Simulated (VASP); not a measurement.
**Ta2Se with r2SCAN: from relaxation to properties**

Aim: relax Ta2Se, then compute properties on the relaxed cell. The steps: relaxing cell and atoms (r2SCAN), second relaxation, density, ELF and potential (r2SCAN), bands along the symmetry lines (r2SCAN), density of states (r2SCAN), vibrations at Γ (r2SCAN), volume scan with r2SCAN, fit for r2SCAN, independent-particle dielectric function (r2SCAN) and a single point (r2SCAN), changed input. The start is a cell from a database of measured crystal structures.

Calculated with VASP 6.6.1; r2SCAN; plane waves and PAW (Ta_pv, Se).

Report form: the programs' logs are mostly left out.

## (1) Starting point

Before any relaxation, the start is as follows. Symmetry: P4/nmm, No. 129, tetragonal system. The conventional cell has a = 3.375 Å, b = 3.375 Å, c = 9.832 Å, α = 90.00°, β = 90.00°, γ = 90.00°. Ta has 4 Se at 2.67 Å and 4 Ta at 2.90 Å nearest. Nearest to Ta lie 8 Ta at 2.83 to 2.90 Å and 1 Se at 2.84 Å. Nearest to Se lie 5 Ta at 2.67 to 2.84 Å. Farther neighbours and most contacts between anions are not listed.

## (2) Relaxing cell and atoms (r2SCAN)

The start need not lie at this functional's minimum. ISIF = 3 frees volume, shape and positions, and EDIFFG sets the threshold on forces and stress at which the search stops. r2SCAN adds the kinetic-energy density, costs more than a GGA and is run with LASPH.

INCAR

```
SYSTEM = Ta2Se
PREC = Accurate
ENCUT = 400
EDIFF = 1E-06
NELM = 100
ISMEAR = 0
SIGMA = 0.05
LREAL = .FALSE.
ALGO = Normal
METAGGA = R2SCAN
LASPH = .TRUE.
NBANDS = 34
LORBIT = 11
LWAVE = .FALSE.
LCHARG = .FALSE.
KPAR = 4
IBRION = 2
NSW = 60
ISIF = 3
EDIFFG = -0.01
```

POSCAR

```
Ta2Se
1.0
    3.3750000000      0.0000000000      0.0000000000
    0.0000000000      3.3750000000      0.0000000000
    0.0000000000      0.0000000000      9.8320000000
Ta Se
4 2
Direct
    0.5000000000      0.0000000000      0.7553000000
    0.0000000000      0.5000000000      0.2447000000
    0.5000000000      0.0000000000      0.0776000000
    0.0000000000      0.5000000000      0.9224000000
    0.5000000000      0.0000000000      0.3665000000
    0.0000000000      0.5000000000      0.6335000000
```

KPOINTS

```
Automatic mesh
0
Gamma
7 7 3
0 0 0
```

Potentials, in the order of the species: Ta_pv and Se (PBE family, release 64).

Command:

```
> mpirun -np 4 vasp_std
```

It took 6.2 min on 4 MPI ranks of Intel Xeon 6975P-C (Granite Rapids), shared host; peak memory 0.87 GiB; 20 min of CPU time.

The k-mesh is coarse for a metal. The bonds form layers, held to each other by dispersion, which r2SCAN holds only at short range, so the spacing between them may come out too wide. The PAW data sets were made with PBE, which is usual practice but a small mismatch for other functionals. The run keeps the 16 symmetry operations of its start, so it cannot find a distortion of lower symmetry.

Relaxation path (22 of 28):

| step | energy less that of the first step (eV) | largest force (eV/Å) | pressure (GPa) | volume (Å³) |
| --- | --- | --- | --- | --- |
| 1 | 0.0000 | 0.1861 | 1.23 | 111.99 |
| 2 | 0.0028 | 0.2969 | -2.15 | 114.34 |
| 4 | -0.0100 | 0.1370 | -0.14 | 113.18 |
| 5 | -0.0141 | 0.2170 | 0.11 | 113.43 |
| 6 | -0.0195 | 0.1701 | 0.12 | 113.73 |
| 7 | -0.0315 | 0.0870 | 0.19 | 114.63 |
| 9 | -0.0407 | 0.1732 | 0.32 | 115.88 |
| 10 | -0.0436 | 0.1442 | -0.48 | 116.89 |
| 11 | -0.0436 | 0.1441 | -0.48 | 116.88 |
| 13 | -0.0456 | 0.1142 | 0.08 | 116.93 |
| 14 | -0.0465 | 0.0161 | 0.14 | 117.08 |
| 15 | -0.0465 | 0.0100 | 0.16 | 117.10 |
| 16 | -0.0464 | 0.0195 | -0.25 | 117.42 |
| 18 | -0.0465 | 0.0127 | -0.02 | 117.24 |
| 19 | -0.0466 | 0.0114 | -0.02 | 117.25 |
| 20 | -0.0466 | 0.0151 | -0.01 | 117.27 |
| 22 | -0.0466 | 0.0091 | 0.08 | 117.25 |
| 23 | -0.0467 | 0.0103 | 0.08 | 117.28 |
| 24 | -0.0467 | 0.0125 | 0.01 | 117.36 |
| 25 | -0.0467 | 0.0162 | -0.10 | 117.52 |
| 27 | -0.0467 | 0.0138 | -0.04 | 117.41 |
| 28 | -0.0467 | 0.0085 | 0.02 | 117.42 |

| conventional cell, symmetrised | before | after | change |
| --- | --- | --- | --- |
| a (Å) | 3.375 | 3.382 | +0.2 % |
| b (Å) | 3.375 | 3.382 | +0.2 % |
| c (Å) | 9.832 | 10.267 | +4.4 % |
| volume (Å³/atom) | 18.67 | 19.57 | +4.8 % |

The atoms that moved most (Å, as changes of fractional coordinates times the final cell):

| atom | dx | dy | dz | length |
| --- | --- | --- | --- | --- |
| Se6 | 0.000 | 0.000 | 0.155 | 0.155 |
| Se5 | 0.000 | 0.000 | -0.155 | 0.155 |
| Ta2 | 0.000 | 0.000 | -0.126 | 0.126 |
| Ta1 | 0.000 | 0.000 | 0.126 | 0.126 |
| Ta3 | 0.000 | 0.000 | -0.038 | 0.038 |
| Ta4 | 0.000 | 0.000 | 0.038 | 0.038 |

The relaxed structure:

```
Ta Se
1.0
     3.38189    0.00000    0.00000
     0.00000    3.38189    0.00000
     0.00000    0.00000   10.26669
Ta Se
4 2
Direct
  0.50000 0.00000 0.76760
  0.00000 0.50000 0.23240
  0.50000 0.00000 0.07386
  0.00000 0.50000 0.92614
  0.50000 0.00000 0.35138
  0.00000 0.50000 0.64862
```

This step gave:

* electrons: 56
* bands: 34
* irreducible k-points: 20
* symmetry operations: 16
* free energy (TOTEN): -226.0460 eV
* energy at zero smearing: -226.0433 eV
* Fermi energy: 5.910 eV
* pressure: 0.02333 GPa
* metallic: yes
* SCF cycles over all ionic steps: 174

It ends with a largest force of 0.008 eV/Å and a pressure of 0.02 GPa. The volume lies +4.8 % from that of the database's start.

## (3) Second relaxation

The basis stayed that of the start cell while the cell moved. A rerun from the cell reached resets it; the error of the finite cutoff stays.

INCAR is that of step 2.

POSCAR

```
Ta2Se
1.0
    3.3818935819      0.0000000000      0.0000000000
    0.0000000000      3.3818935819      0.0000000000
    0.0000000000      0.0000000000     10.2666881989
Ta Se
4 2
Direct
    0.5000000000      0.0000000000      0.7676005595
    0.0000000000      0.5000000000      0.2323994405
    0.5000000000      0.0000000000      0.0738610002
    0.0000000000      0.5000000000      0.9261389998
    0.5000000000      0.0000000000      0.3513758601
    0.0000000000      0.5000000000      0.6486241399
```

KPOINTS is that of step 2.

Command:

```
> mpirun -np 4 vasp_std
```

Run time: 31 s. Hardware: 4 MPI ranks; peak memory 0.83 GiB.

Little changed from the start: no atom moved by 0.005 Å and no cell edge by 0.1 %.

Numbers from this step:

```yaml
free_energy_toten: -226.0494 eV
energy_at_zero_smearing: -226.0466 eV
fermi_energy: 5.911 eV
pressure: 0.01733 GPa
scf_cycles_over_all_ionic_steps: 15
```

It ends with a largest force of 0.009 eV/Å and a pressure of 0.02 GPa. The volume moved by under 0.01 %: the run met its threshold at the first step.

## (4) Density, ELF and potential (r2SCAN)

A single point on the relaxed cell gives a clean self-consistent state, with density, ELF and potential written out.

INCAR: that of step 3 with these lines changed.

```diff
@@ -14,7 +14,5 @@
 LWAVE = .FALSE.
-LCHARG = .FALSE.
-KPAR = 4
-IBRION = 2
-NSW = 60
-ISIF = 3
-EDIFFG = -0.01
+LCHARG = .TRUE.
+ISIF = 2
+LELF = .TRUE.
+LVHAR = .TRUE.
```

POSCAR is that of step 3.

KPOINTS is that of step 3.

Command:

```
> mpirun -np 4 vasp_std
```

The job ended after 31 s (4 MPI ranks; peak memory 0.58 GiB; 96 s of CPU time).

Numbers from this step:

| Item | Value |
| --- | --- |
| SCF cycles | 15 |
| bands | 36 |
| pressure | 0.01837 GPa |

Valence electrons inside each PAW sphere by angular momentum. Sphere charges, by row:

| atom | s (e) | p (e) | d (e) | tot (e) |
| --- | --- | --- | --- | --- |
| Ta1 | 0.327 | 6.158 | 2.368 | 8.853 |
| Ta2 | 0.327 | 6.158 | 2.368 | 8.853 |
| Ta3 | 0.362 | 6.185 | 2.402 | 8.949 |
| Ta4 | 0.362 | 6.185 | 2.402 | 8.949 |
| Se5 | 1.462 | 2.425 | 0.067 | 3.954 |
| Se6 | 1.462 | 2.425 | 0.067 | 3.954 |

Valence density in the ac plane at fractional y = 0.000, with atoms of Ta and Se within 0.2 Å of it. It is the smooth field of the valence electrons, not physical close to the nuclei.

Ten even steps from '_' (-0.1 e/Å³) to '@' (4.3 e/Å³), each cell a mean:
```
____________............__________
__________________________________
______________........____________
________....::::----::::....______
______....--++##%%%%##++--....____
______..::==##@@@@@@@@##==::..____
________..::==**####**==::..______
____________....::::....__________
__________________________________
__________________________________
__________________________________
__________________________________
__________________________________
__________................________
________....::........::....______
______....::..________..::....____
______......::........::......____
________....................______
__________________________________
____________............__________
________....--==++++==--....______
________..--**%%@@@@%%**--..______
________..--**%%@@@@%%**--..______
________....--========--....______
```
Columns run along a (3.4 Å), rows up along c (10.3 Å). Atoms in or near the plane, at fractional coordinates: Ta at (0.50, 0.77), Ta at (0.50, 0.07), Se at (0.50, 0.35).

Electrostatic potential energy in the ac plane at fractional y = 0.000, with atoms of Ta and Se within 0.2 Å of it. With pseudopotentials it is smooth inside the atoms' cores, unlike the true potential.

Ten even steps from '_' (-43 eV) to '@' (3 eV), each cell a mean:
```
@@@@@@@@@@%%%%########%%%%@@@@@@@@
@@@@@@@@@@@@@@@@@@@@@@@@@@@@@@@@@@
@@@@@@@@@@@@%%%%%%%%%%%%@@@@@@@@@@
@@@@@@%%%%##****++++****##%%%%@@@@
@@@@%%##**++++========++++**##%%@@
@@@@%%##**++==--------==++**##%%@@
@@@@%%##****++========++****##%%@@
@@@@@@%%%%##************##%%%%@@@@
@@@@@@@@@@@@%%%%%%%%%%%%@@@@@@@@@@
@@@@@@@@@@@@@@@@@@@@@@@@@@@@@@@@@@
@@@@@@@@@@@@@@@@@@@@@@@@@@@@@@@@@@
@@@@@@@@@@@@@@@@@@@@@@@@@@@@@@@@@@
@@@@@@@@@@@@@@@@%%%%@@@@@@@@@@@@@@
@@@@@@@@%%##++==----==++##%%@@@@@@
@@@@@@%%##::____....____::##%%@@@@
@@@@@@%%++______====______++%%@@@@
@@@@@@%%##==..________..==##%%@@@@
@@@@@@@@%%%%##**++++**##%%%%@@@@@@
@@@@@@@@@@@@%%%%%%%%%%%%@@@@@@@@@@
@@@@@@@@%%%%####****####%%%%@@@@@@
@@@@@@%%##****++++++++****##%%@@@@
@@@@%%##**++============++**##%%@@
@@@@%%##**++====----====++**##%%@@
@@@@@@%%##****++++++++****##%%@@@@
```
Columns run along a (3.4 Å; values clipped at the 3rd and 97th percentile), rows up along c (10.3 Å). Atoms in or near the plane, at fractional coordinates: Ta at (0.50, 0.77), Ta at (0.50, 0.07), Se at (0.50, 0.35).

ELF in the ac plane at fractional y = 0.000, with atoms of Ta and Se within 0.2 Å of it. It is the smooth field of the valence electrons, not physical close to the nuclei.

Ten even steps from '0' (0.00) to '9' (0.90), each cell a mean:
```
55554322112234555
44566654444566654
55565543333455655
66543344334433456
65323442112443235
33113420000243113
21112443223442111
11111223333221111
11111111111111111
00000000000000000
00000000000000000
00000112332110000
00024688998864200
01368999999998631
12589998888999852
12589986446899852
12478887667888742
23356777777776533
55544444334444455
66543211111123456
65422343333432245
43212431001342123
54212431001342124
55422343223432245
```
Columns run along a (3.4 Å), rows up along c (10.3 Å). Atoms in or near the plane, at fractional coordinates: Ta at (0.50, 0.77), Ta at (0.50, 0.07), Se at (0.50, 0.35).

In this run the pressure is 0.02 GPa, small enough to go on.

## (5) Bands along the symmetry lines (r2SCAN)

The mesh alone shows little of the dispersion and can miss band extrema, so KPOINTS_OPT adds a path through the symmetry points after the self-consistent cycle.

INCAR: that of step 4 with these lines changed.

```diff
@@ -11,8 +11,6 @@
 LASPH = .TRUE.
-NBANDS = 34
+NBANDS = 44
 LORBIT = 11
 LWAVE = .FALSE.
-LCHARG = .TRUE.
-ISIF = 2
-LELF = .TRUE.
-LVHAR = .TRUE.
+LCHARG = .FALSE.
+KPAR = 4
```

POSCAR is that of step 4.

KPOINTS is that of step 4.

KPOINTS_OPT

```
Line mode
16
Line-mode
Reciprocal
  0.00000000   0.00000000   0.00000000 GAMMA
  0.00000000   0.50000000   0.00000000 X

  0.00000000   0.50000000   0.00000000 X
  0.50000000   0.50000000   0.00000000 M

  0.50000000   0.50000000   0.00000000 M
  0.00000000   0.00000000   0.00000000 GAMMA

  0.00000000   0.00000000   0.00000000 GAMMA
  0.00000000   0.00000000   0.50000000 Z

  0.00000000   0.00000000   0.50000000 Z
  0.00000000   0.50000000   0.50000000 R

  0.00000000   0.50000000   0.50000000 R
  0.50000000   0.50000000   0.50000000 A

  0.50000000   0.50000000   0.50000000 A
  0.00000000   0.00000000   0.50000000 Z

  0.00000000   0.50000000   0.00000000 X
  0.00000000   0.50000000   0.50000000 R

  0.50000000   0.50000000   0.00000000 M
  0.50000000   0.50000000   0.50000000 A
```

Command:

```
> mpirun -np 4 vasp_std
```

Wall time 2 min (4 MPI ranks); peak memory 0.98 GiB; 6.4 min of CPU time.

Spin-orbit coupling is off here; with elements this heavy it splits and shifts levels by tenths of an eV or more.

Numbers from this step:

- bands: 44
- pressure: 0.01402 GPa

The electronic bands at the labelled points (eV, zero at the Fermi level; # counts the bands kept):

| point | #11 | #12 | #13 | #14 | #15 | #16 | #17 | #18 |
| --- | --- | --- | --- | --- | --- | --- | --- | --- |
| Γ | -1.10 | -0.17 | 0.19 | 0.19 | 0.31 | 0.31 | 0.72 | 1.35 |
| 0.47 of the way | -1.28 | -1.21 | -0.37 | -0.18 | 0.18 | 0.49 | 0.70 | 0.98 |
| X | -1.54 | -1.54 | -1.32 | -1.32 | 0.64 | 0.64 | 1.35 | 1.35 |
| 0.53 of the way | -1.84 | -1.84 | -1.53 | -1.53 | 0.60 | 0.60 | 2.39 | 2.39 |
| M | -2.01 | -2.01 | -0.65 | -0.65 | 1.46 | 1.46 | 2.89 | 2.89 |
| 0.53 of the way | -2.07 | -1.75 | -1.36 | -0.25 | 0.21 | 0.85 | 1.62 | 1.75 |
| Γ | -1.10 | -0.17 | 0.19 | 0.19 | 0.31 | 0.31 | 0.72 | 1.35 |
| 0.47 of the way | -1.10 | -0.17 | 0.19 | 0.19 | 0.30 | 0.30 | 0.72 | 1.05 |
| Z | -1.09 | -0.17 | 0.19 | 0.19 | 0.30 | 0.30 | 0.72 | 0.74 |
| 0.47 of the way | -1.28 | -0.95 | -0.35 | -0.29 | 0.26 | 0.49 | 0.60 | 0.76 |
| R | -1.56 | -1.56 | -1.19 | -1.19 | 0.78 | 0.78 | 1.45 | 1.45 |
| 0.47 of the way | -1.96 | -1.96 | -1.37 | -1.37 | 0.32 | 0.32 | 2.49 | 2.49 |
| A | -2.01 | -2.01 | -0.63 | -0.63 | 1.10 | 1.10 | 3.06 | 3.06 |
| 0.47 of the way | -2.35 | -1.89 | -1.46 | -1.07 | 0.07 | 1.05 | 1.76 | 1.84 |
| Z | -1.09 | -0.17 | 0.19 | 0.19 | 0.30 | 0.30 | 0.72 | 0.74 |
| jump to X | -1.54 | -1.54 | -1.32 | -1.32 | 0.64 | 0.64 | 1.35 | 1.35 |
| 0.47 of the way | -1.55 | -1.55 | -1.25 | -1.25 | 0.70 | 0.70 | 1.39 | 1.39 |
| R | -1.56 | -1.56 | -1.19 | -1.19 | 0.78 | 0.78 | 1.45 | 1.45 |
| jump to M | -2.01 | -2.01 | -0.65 | -0.65 | 1.46 | 1.46 | 2.89 | 2.89 |
| 0.53 of the way | -2.01 | -2.01 | -0.64 | -0.64 | 1.25 | 1.25 | 2.98 | 2.98 |
| A | -2.01 | -2.01 | -0.63 | -0.63 | 1.10 | 1.10 | 3.06 | 3.06 |

Of the projections kept (Ta, Se), the largest for each band there; the rest of the weight can lie on other orbitals:

| point | #11 | #12 | #13 | #14 | #15 | #16 | #17 | #18 |
| --- | --- | --- | --- | --- | --- | --- | --- | --- |
| Γ | Ta 0.96 | Ta 0.99 | Ta 0.99 | Ta 0.99 | Ta 0.93 | Ta 0.93 | Ta 0.97 | Ta 0.73 |
| X | Ta 0.95 | Ta 0.95 | Ta 0.95 | Ta 0.95 | Ta 0.93 | Ta 0.93 | Ta 0.79 | Ta 0.79 |
| M | Ta 1.00 | Ta 1.00 | Ta 0.97 | Ta 0.97 | Ta 0.91 | Ta 0.91 | Ta 0.84 | Ta 0.84 |
| Γ | Ta 0.96 | Ta 0.99 | Ta 0.99 | Ta 0.99 | Ta 0.93 | Ta 0.93 | Ta 0.97 | Ta 0.73 |
| Z | Ta 0.96 | Ta 0.99 | Ta 0.99 | Ta 0.99 | Ta 0.94 | Ta 0.94 | Ta 0.97 | Ta 0.60 |
| R | Ta 0.95 | Ta 0.95 | Ta 0.95 | Ta 0.95 | Ta 0.91 | Ta 0.91 | Ta 0.79 | Ta 0.79 |

There is no gap at this level.

## (6) Density of states (r2SCAN)

Here the states are counted by energy and projected on the atoms. The mesh is finer than in the run before.

INCAR: that of step 5 with these lines changed.

```diff
@@ -5,3 +5,3 @@
 NELM = 100
-ISMEAR = 0
+ISMEAR = -5
 SIGMA = 0.05
@@ -16 +16,2 @@
 KPAR = 4
+NEDOS = 2001
```

POSCAR is that of step 5.

KPOINTS

```
Automatic mesh
0
Gamma
10 10 4
0 0 0
```

Command:

```
> mpirun -np 4 vasp_std
```

Elapsed: 88 s, on 4 MPI ranks; peak memory 1.2 GiB.

On this mesh force components of up to 0.10 eV/Å appear, so the relaxed positions are not converged with the sampling. With tetrahedra the forces and stress of a metal are not exact derivatives of the energy.

This step gave:

| Item | Value |
| --- | --- |
| irreducible k-points | 63 |
| free energy (TOTEN) | -226.0638 eV |
| Fermi energy | 5.947 eV |
| pressure | -0.1303 GPa |
| DOS at the Fermi level | 4.678 states/eV/cell |

The density of states has structure finer than the step of the table below, so its rows give means over 0.5 eV, whole bins alone (the curve runs from -12.0 to 2.24 eV). Peaks (eV: height): total -2.52: 8.66, -1.94: 10.7, -1.21: 5.85, 0.12: 5.87; Ta d -2.52: 3.96, -1.94: 6.14, -1.21: 3.30, 0.12: 3.47; Se p -6.63: 1.32, -5.97: 1.52, -4.87: 1.22, -3.99: 1.43; Ta p -3.40: 0.225, -2.45: 0.600, -1.94: 0.605, -1.21: 0.301; Ta s -7.22: 0.424, -6.70: 0.348, -5.46: 0.358, -3.40: 0.313.

States under -12.0 eV and over 2.2 eV are left out. Density of states against energy, zero at the Fermi level; means over each step; values in states/eV/cell:

| energy (eV) | total | Ta d | Se p | Ta p | Ta s | Se s |
| --- | --- | --- | --- | --- | --- | --- |
| -8.5 | 0 | 0 | 0 | 0 | 0 | 0 |
| -8.0 | 0.270 | 0.0108 | 0.0514 | 0.00498 | 0.0589 | 0.00601 |
| -7.5 | 2.07 | 0.127 | 0.505 | 0.0407 | 0.342 | 0.0343 |
| -7.0 | 2.62 | 0.204 | 0.724 | 0.0614 | 0.328 | 0.0439 |
| -6.5 | 2.82 | 0.274 | 0.871 | 0.0731 | 0.240 | 0.0494 |
| -6.0 | 3.56 | 0.497 | 1.14 | 0.102 | 0.194 | 0.0225 |
| -5.5 | 3.32 | 0.535 | 0.853 | 0.112 | 0.300 | 0.0321 |
| -5.0 | 3.66 | 0.573 | 1.12 | 0.134 | 0.207 | 0.0783 |
| -4.5 | 3.54 | 0.809 | 0.966 | 0.126 | 0.142 | 0.0369 |
| -4.0 | 4.52 | 1.31 | 1.22 | 0.111 | 0.143 | 0.0232 |
| -3.5 | 4.47 | 1.53 | 0.862 | 0.149 | 0.207 | 0.0197 |
| -3.0 | 2.55 | 0.999 | 0.346 | 0.123 | 0.0925 | 0.00623 |
| -2.5 | 5.42 | 2.31 | 0.341 | 0.387 | 0.167 | 0.00362 |
| -2.0 | 5.57 | 3.02 | 0.202 | 0.310 | 0.0743 | 0.00610 |
| -1.5 | 4.56 | 2.61 | 0.134 | 0.233 | 0.0514 | 0.0115 |
| -1.0 | 4.12 | 2.35 | 0.141 | 0.193 | 0.0333 | 0.0140 |
| -0.5 | 1.81 | 1.14 | 0.0907 | 0.0340 | 0.0155 | 0.00936 |
| 0.0 | 3.60 | 2.19 | 0.136 | 0.0902 | 0.0431 | 0.0304 |
| 0.5 | 3.87 | 2.27 | 0.160 | 0.111 | 0.0487 | 0.0249 |
| 1.0 | 4.03 | 2.20 | 0.274 | 0.123 | 0.0700 | 0.0228 |
| 1.5 | 3.12 | 1.84 | 0.285 | 0.0721 | 0.0369 | 0.0180 |

Force by atom:

| atom | x (eV/Å) | y (eV/Å) | z (eV/Å) | size |
| --- | --- | --- | --- | --- |
| Ta1 | 0.0000 | 0.0000 | -0.0484 | 0.0484 |
| Ta2 | 0.0000 | 0.0000 | 0.0484 | 0.0484 |
| Ta3 | 0.0000 | 0.0000 | 0.0957 | 0.0957 |
| Ta4 | 0.0000 | 0.0000 | -0.0957 | 0.0957 |
| Se5 | 0.0000 | 0.0000 | -0.0472 | 0.0472 |
| Se6 | 0.0000 | 0.0000 | 0.0472 | 0.0472 |

The finer mesh and the other smearing move the Fermi level by +0.04 eV from the 7×7×3 run, a small shift, which tests the Fermi level alone. Of the states within 0.3 eV of the Fermi level, the largest shares in the PAW spheres are Ta d 61 %. The rest lies in smaller channels or between the spheres.

## (7) Vibrations at Γ (r2SCAN)

Zone-centre modes test whether the atoms sit at a minimum within this cell. IBRION = 6 takes the force constants from differences of forces between displaced cells, so the forces must be tight.

INCAR

```
SYSTEM = Ta2Se
PREC = Accurate
ENCUT = 400
EDIFF = 1E-08
NELM = 100
ISMEAR = 1
SIGMA = 0.2
LREAL = .FALSE.
ALGO = Normal
METAGGA = R2SCAN
LASPH = .TRUE.
NBANDS = 34
LORBIT = 11
LWAVE = .FALSE.
LCHARG = .FALSE.
KPAR = 4
IBRION = 6
NFREE = 2
POTIM = 0.015
ISIF = 2
NSW = 1
```

POSCAR is that of step 6.

KPOINTS

```
Automatic mesh
0
Gamma
9 9 3
0 0 0
```

Command:

```
> mpirun -np 4 vasp_std
```

The job ended after 9 min (4 MPI ranks; peak memory 1.6 GiB).

The last energy, forces, stress and levels in OUTCAR belong to the last displaced cell, not to the cell of POSCAR.

This step gave:

| Quantity | Value |
| --- | --- |
| bands | 34 |
| irreducible k-points | 30 |
| pressure of the cell | -0.1070 GPa |
| largest force of the cell | 0.09489 eV/Å |

Modes at Γ, with each element's share of the kinetic energy:

| mode | frequency (cm⁻¹) | symmetry | Ta % | Se % |
| --- | --- | --- | --- | --- |
| 1 | -0.2 | acoustic | 82 | 18 |
| 2 | -0.2 | acoustic | 82 | 18 |
| 3 | -0.1 | acoustic | 82 | 18 |
| 4 | 38.3 | Eg | 70 | 30 |
| 5 | 38.3 | Eg | 70 | 30 |
| 6 | 73.6 | Eu | 96 | 4 |
| 7 | 73.6 | Eu | 96 | 4 |
| 8 | 97.5 | A1g | 74 | 26 |
| 9 | 154.0 | Eu | 22 | 78 |
| 10 | 154.0 | Eu | 22 | 78 |
| 11 | 161.9 | Eg | 94 | 6 |
| 12 | 161.9 | Eg | 94 | 6 |
| 13 | 170.9 | A2u | 100 | 0 |
| 14 | 176.2 | Eg | 36 | 64 |
| 15 | 176.2 | Eg | 36 | 64 |
| 16 | 183.5 | A1g | 62 | 38 |
| 17 | 188.6 | A2u | 18 | 82 |
| 18 | 211.1 | A1g | 64 | 36 |

Displacements in mode 4 (38.3 cm⁻¹), the largest set to 1:
```
Ta1 -0.97 -0.04  0.00
Ta2  0.97  0.04  0.00
Ta3  0.26  0.01  0.00
Ta4 -0.26 -0.01  0.00
Se5  1.00  0.04  0.00
Se6 -1.00 -0.04  0.00
```

Displacements in mode 17 (188.6 cm⁻¹), the largest set to 1:
```
Ta1  0.00  0.00  0.21
Ta2  0.00  0.00  0.21
Ta3  0.00  0.00  0.22
Ta4  0.00  0.00  0.22
Se5  0.00  0.00 -1.00
Se6  0.00  0.00 -1.00
```

The three acoustic modes lie within 0.2 cm⁻¹ of zero, and all others are real. By the characters of their eigenvectors the optical modes sort into (cm⁻¹) Raman active: Eg 38, A1g 98, Eg 162, Eg 176, A1g 184, A1g 211; infrared active: Eu 74, Eu 154, A2u 171, A2u 189. With a centre of inversion no mode is active in both.

(Continued in part 2 of 2.)

[Lines on the potential files, build, host, timing and source positions are cut from VASP's logs without a mark.]

[Logs are printed without paths, hosts, clocks, repeated set-up lines and the standing remarks that a program may print on its own settings, such as how far it seeks lower states.]

[Hosts, paths, dates, database ids (printed as entryN), source tags and the programs' standing remarks are cut or masked in the printed files.]

[A measured line is paired with the nearest computed mode of its activity, which favours agreement.]

[In band tables of VASP the shares of atoms and orbitals are scaled to a sum of 1 inside the atoms' spheres.]
